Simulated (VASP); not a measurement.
# SbAs (R3m) in VASP: single point with PBE

Aim: the single point of SbAs with PBE.

Program: VASP 6.6.1. These are calculated values, not measurements. Logs are shortened: lines on timing, memory, paths and dates and some standing lists are left out, and cuts for length are marked.

### 1 The structure

The structure is trigonal, space group R3m (No. 160). The conventional cell has a = 4.099 Å, b = 4.099 Å, c = 11.083 Å, α = 90.00°, β = 90.00°, γ = 120.00°. Around Sb (site symmetry 3m) lie 3 As at 2.75 Å. As (site symmetry 3m) is surrounded by 3 Sb at 2.75 Å.

The cell is a database's computed one.

### 2 Single point, PBE

Input file INCAR:

```
  PREC = Accurate
  ENCUT = 520
  EDIFF = 1E-6
  ISMEAR = 0
  SIGMA = 0.1
  LREAL = False
  LASPH = True
  NELM = 100
  ALGO = Fast
  ISIF = 2
  LWAVE = False
  LCHARG = True
  GGA = PE
  LELF = True
  LVHAR = True
  NBANDS = 12
```

Input file KPOINTS:

```
regular mesh
0
Gamma
  18 18 18
```

Input file POSCAR:

```
SbAs
1.0
    2.0494434666      1.1832467388      3.6943857144
   -2.0494434666      1.1832467388      3.6943857144
    0.0000000000     -2.3664934726      3.6943857160
Sb As
1 1
Direct
    0.2301047563      0.2301047563      0.2301047563
    0.7698932437      0.7698932437      0.7698932437
```

Potentials or basis: VASP PAW PBE potentials, release 64 (Sb, As).

Run with:

```sh
> cat potpaw_PBE.64/Sb/POTCAR potpaw_PBE.64/As/POTCAR > POTCAR
> mpirun -np 1 vasp_std > vasp.out
```

OUTCAR:

```text
PREC = Accurate
   ENCUT = 520
   EDIFF = 1E-6
   ISMEAR = 0
   LREAL = False
   LASPH = True
   NELM = 100
   ISIF = 2
   GGA = PE

 ion  position               nearest neighbor table
   1  0.230  0.230  0.230-   2 2.75   2 2.75   2 2.75   2 3.29   2 3.29   2 3.29
   2  0.770  0.770  0.770-   1 2.75   1 2.75   1 2.75   1 3.29   1 3.29   1 3.29

  LATTYP: Found a trigonal (rhomboedric) cell.
 ALAT       =     4.3873428376
 COS(alpha) =     0.5635859375

  Lattice vectors:

 A1 = (   2.0494434666,   1.1832467388,   3.6943857144)
 A2 = (  -2.0494434666,   1.1832467388,   3.6943857144)
 A3 = (   0.0000000000,  -2.3664934726,   3.6943857160)

Analysis of symmetry for initial positions (statically):
=====================================================================
 Subroutine PRICEL returns:
 Original cell was already a primitive cell.

 Routine SETGRP: Setting up the symmetry group for a
 trigonal (rhombohedral) supercell.

 Subroutine GETGRP returns: Found  6 space group operations
 (whereof  6 operations were pure point group operations)
 out of a pool of 12 trial point group operations.

The static configuration has the point symmetry C_3v.

Analysis of symmetry for dynamics (positions and initial velocities):
=====================================================================
 Subroutine PRICEL returns:
 Original cell was already a primitive cell.

 Routine SETGRP: Setting up the symmetry group for a
 trigonal (rhombohedral) supercell.

 Subroutine GETGRP returns: Found  6 space group operations
 (whereof  6 operations were pure point group operations)
 out of a pool of 12 trial point group operations.

The dynamic configuration has the point symmetry C_3v.

 Subroutine INISYM returns: Found  6 space group operations
 (whereof  6 operations are pure point group operations),
 and found     1 'primitive' translations

----------------------------------------------------------------------------------------

                                     Primitive cell

  volume of cell :      53.7533

  direct lattice vectors                    reciprocal lattice vectors
     2.049443467  1.183246739  3.694385714     0.243968672  0.140855378  0.090226998
    -2.049443467  1.183246739  3.694385714    -0.243968672  0.140855378  0.090226998
     0.000000000 -2.366493473  3.694385716     0.000000000 -0.281710756  0.090226998

  length of vectors
     4.387342838  4.387342838  4.387342838     0.295807136  0.295807136  0.295807136

  position of ions in fractional coordinates (direct lattice)
     0.230104756  0.230104756  0.230104756
     0.769893244  0.769893244  0.769893244

  ion indices of the primitive-cell ions
   primitive index   ion index
                 1           1
                 2           2

----------------------------------------------------------------------------------------

 KPOINTS: regular mesh

Automatic generation of k-mesh.
 Grid dimensions read from file:
 generate k-points for:   18   18   18

 Generating k-lattice:

  Cartesian coordinates                     Fractional coordinates (reciprocal lattice)
     0.013553815  0.007825299  0.005012611     0.055555556  0.000000000 -0.000000000
    -0.013553815  0.007825299  0.005012611     0.000000000  0.055555556 -0.000000000
     0.000000000 -0.015650598  0.005012611     0.000000000  0.000000000  0.055555556

  Length of vectors
     0.016433730  0.016433730  0.016433730

  Shift w.r.t. Gamma in fractional coordinates (k-lattice)
     0.000000000  0.000000000  0.000000000

 Subroutine IBZKPT returns following result:
 ===========================================

 Found    580 irreducible k-points:

 Following reciprocal coordinates:
            Coordinates               Weight
  0.000000  0.000000  0.000000      1.000000
  0.055556 -0.000000 -0.000000      6.000000
  0.111111 -0.000000 -0.000000      6.000000
  0.166667  0.000000 -0.000000      6.000000
  0.222222  0.000000 -0.000000      6.000000
  0.277778 -0.000000 -0.000000      6.000000
[... 16 lines left out ...]
 -0.277778  0.055556  0.000000     12.000000
 -0.222222  0.055556  0.000000     12.000000
 [... further k-points ...]
   k-points           NKPTS =    580   k-points in BZ     NKDIM =    580   number of bands    NBANDS=     12
   number of dos      NEDOS =    301   number of ions     NIONS =      2
   total plane-waves  NPLWV =  46656
   dimension x,y,z NGX =    36 NGY =   36 NGZ =   36
   dimension x,y,z NGXF=    72 NGYF=   72 NGZF=   72
   ions per type =               1   1
   NGX,Y,Z   is equivalent  to a cutoff of  13.64, 13.64, 13.64 a.u.
   NGXF,Y,Z  is equivalent  to a cutoff of  27.28, 27.28, 27.28 a.u.
 SYSTEM =  unknown system
   PREC   = accura    normal or accurate (medium, high low for compatibility)
   ISTART =      0    job   : 0-new  1-cont  2-samecut
   ICHARG =      2    charge: 1-file 2-atom 10-const
   ISPIN  =      1    spin polarized calculation?
   LNONCOLLINEAR =      F non collinear calculations
   LSORBIT =      F    spin-orbit coupling
   LASPH  =      T    aspherical Exc in radial PAW
   ENCUT  =  520.0 eV  38.22 Ry    6.18 a.u.   8.16  8.16  8.16*2*pi/ulx,y,z
   NELM   =    100;   NELMIN=  2; NELMDL= -5     # of ELM steps
   EDIFF  = 0.1E-05   stopping-criterion for ELM
   LREAL  =      F    real-space projection
   EDIFFG = 0.1E-04   stopping-criterion for IOM
   NSW    =      0    number of steps for IOM
   IBRION =     -1    ionic relax: 0-MD 1-quasi-New 2-CG
   NFREE  =      0    steps in history (QN), initial steepest desc. (CG)
   ISIF   =      2    stress and relaxation
   ISYM   =      2    0-nonsym 1-usesym 2-fastsym
   POTIM  = 0.5000    time-step for ionic-motion
   TEBEG  =    0.0;   TEEND  =   0.0 temperature during run
   PSTRESS=    0.0 pullay stress
   NELECT =      10.0000    total number of electrons
   NUPDOWN=      -1.0000    fix difference up-down
   EMIN   =  10.00;   EMAX   =-10.00  energy-range for DOS
   EFERMI =   0.00;   METHOD = LEGACY
   ISMEAR =     0;   SIGMA  =   0.10  broadening in eV -4-tet -1-fermi 0-gaus
   EFERMI_NEDOS =   21; number of points for ismear=-14 and -15
   IALGO  =     68    algorithm
   IMIX   =      4    mixing-type and parameters
     AMIX     =   0.40;   BMIX     =  1.00
     AMIX_MAG =   1.60;   BMIX_MAG =  1.00
  volume/ion in A,a.u.               =      26.88       181.37
  Fermi-wavevector in a.u.,A,eV,Ry     =   0.934559  1.766060 11.883328  0.873400
  Thomas-Fermi vector in A             =   2.061376
   LORBIT       =      0    0 simple, 1 ext, 2 COOP (PROOUT), +10 PAW based schemes
   GGA     = PE    functional components
   LHFCALC =     F    Hartree Fock is set to
   AEXX    =    0.0000 exact exchange contribution
   IVDW    =     0    specifies the selected vdW correction
   LEPSILON=     F    determine dielectric tensor
   LRPA    =     F    only Hartree local field effects (RPA)
 non-spin polarized calculation
 RMM-DIIS sequential band-by-band and
 Gauss-broadening in eV      SIGMA  =   0.10
  energy-cutoff  :      520.00
  volume of cell :       53.75
 maximum number of plane-waves:      1469
 NGX is ok and might be reduce to    36
   NGX = 17   NGY = 17   NGZ = 17

 number of electron      10.0000000 magnetization

 Free energy of the ion-electron system (eV)
  ---------------------------------------------------
  ext. energy  EPLUGINS =         0.00000000
  ---------------------------------------------------
  free energy    TOTEN  =        -8.82877795 eV

  energy without entropy =       -8.82748341  energy(sigma->0) =       -8.82813068

 E-fermi :   6.0275     XC(G=0):  -9.5531

 val. band max:        6.0128882516   @ k =   0.5000   0.0556   0.0556
 cond. band min:       6.0354108058   @ k =  -0.4444   0.5000   0.4444
 fundamental gap:      0.0225225543
 Fermi energy:         6.0274603677

 k-point     1 :       0.0000    0.0000    0.0000
  band No.  band energies     occupation
      1      -7.4189      2.00000
      2       0.4953      2.00000
      3       3.8833      2.00000
      4       4.2374      2.00000
      5       4.2374      2.00000
      6       8.0010      0.00000
      7       8.8940      0.00000
      8       8.8940      0.00000
      9      11.9918      0.00000
     10      11.9918      0.00000
     11      12.1953      0.00000
     12      13.6941      0.00000

 k-point     2 :       0.0556   -0.0000   -0.0000
  band No.  band energies     occupation
      1      -7.3841      2.00000
      2       0.3675      2.00000
      3       3.9050      2.00000
      4       4.2207      2.00000
      5       4.2455      2.00000
      6       8.0282      0.00000
      7       8.7893      0.00000
      8       8.8342      0.00000
      9      11.7461      0.00000
     10      11.9612      0.00000
     11      12.0256      0.00000
     12      13.9425      0.00000

 k-point     3 :       0.1111   -0.0000   -0.0000
  band No.  band energies     occupation
      1      -7.2801      2.00000
      2       0.0149      2.00000
      3       3.9186      2.00000
      4       4.1743      2.00000
      5       4.3121      2.00000
      6       8.0371      0.00000
      7       8.5329      0.00000
      8       8.6557      0.00000
      9      11.3451      0.00000
     10      11.8246      0.00000
     11      11.9886      0.00000
     12      14.5589      0.00000
[... 286 lines left out ...]
 k-point    23 :      -0.2778    0.0556    0.0000
  band No.  band energies     occupation
      1      -6.4175      2.00000
      2      -2.0066      2.00000
      3       3.5271      2.00000
      4       4.0779      2.00000
      5       4.8980      2.00000
      6       6.7448      0.00000
      7       7.1543      0.00000
      8       8.1934      0.00000
      9      11.6054      0.00000
     10      12.5409      0.00000
     11      13.9292      0.00000
     12      16.7661      0.00000

 k-point    24 :      -0.2222    0.0556    0.0000
  band No.  band energies     occupation
      1      -6.7365      2.00000
      2      -1.3612      2.00000
      3       3.6007      2.00000
      4       4.1170      2.00000
      5       4.7178      2.00000
      6       7.1531      0.00000
      7       7.5033      0.00000
      8       8.4435      0.00000
      9      11.2508      0.00000
     10      12.0733      0.00000
     11      13.2102      0.00000
     12      15.8808      0.00000

 [... further k-points ...]
[... 5 lines left out ...]
  --------------------------------------------------------------------------------------
  -------------------------------------------------------------------------------------
  Total        0.0405282      0.0405282      0.0101443     -0.0000000     -0.0000000      0.0000000
  in kB        1.2079898      1.2079898      0.3023626     -0.0000000     -0.0000000      0.0000000
  external PRESSURE =       0.9061141 kB  Pullay stress =       0.0000000 kB

 VOLUME and BASIS-vectors are now :
 -----------------------------------------------------------------------------
  energy-cutoff  :      520.00
  volume of cell :       53.75
      direct lattice vectors                 reciprocal lattice vectors
     2.049443467  1.183246739  3.694385714     0.243968672  0.140855378  0.090226998
    -2.049443467  1.183246739  3.694385714    -0.243968672  0.140855378  0.090226998
     0.000000000 -2.366493473  3.694385716     0.000000000 -0.281710756  0.090226998

 POSITION                                       TOTAL-FORCE (eV/Angst)
 -----------------------------------------------------------------------------------
      0.00000      0.00000      2.55029         0.000000      0.000000      0.037531
      0.00000      0.00000      8.53285         0.000000     -0.000000     -0.037531
 -----------------------------------------------------------------------------------
    total drift:                                0.000000      0.000000     -0.000119

  FREE ENERGIE OF THE ION-ELECTRON SYSTEM (eV)
  ---------------------------------------------------
  free  energy   TOTEN  =        -8.8287779486 eV

  energy  without entropy=       -8.8274834067  energy(sigma->0) =       -8.82813068
```

Wall time 3.7 min (1 thread of Intel Xeon Platinum 8488C (Sapphire Rapids), shared host); peak memory 0.54 GiB.

What came out:

```yaml
Free_energy: -8.8288 eV
Pressure: 0.1 GPa
Largest_force: 0.038 eV/Å
Band_gap_on_the_k_mesh: none (metal or under the smearing width)
```

Forces on the atoms (eV/Å):
```
Sb   0.000  0.000  0.038
As   0.000  0.000 -0.038
```

Levels at points of the mesh, in eV from the Fermi level:
| k point | band 3 | band 4 | band 5 | band 6 | band 7 | band 8 |
| --- | --- | --- | --- | --- | --- | --- |
| (0.00, 0.00, 0.00) | -2.14 | -1.79 | -1.79 | 1.97 | 2.87 | 2.87 |
| (0.50, 0.00, 0.00) | -2.21 | -2.17 | -0.43 | -0.16 | 0.49 | 1.03 |
| (0.50, 0.50, 0.00) | -5.39 | -3.72 | -3.62 | 1.70 | 4.97 | 5.85 |
| (0.50, 0.50, 0.50) | -1.45 | -1.45 | -0.66 | 0.62 | 0.62 | 1.43 |

Spin-orbit coupling is left out, which matters for the levels of Sb.
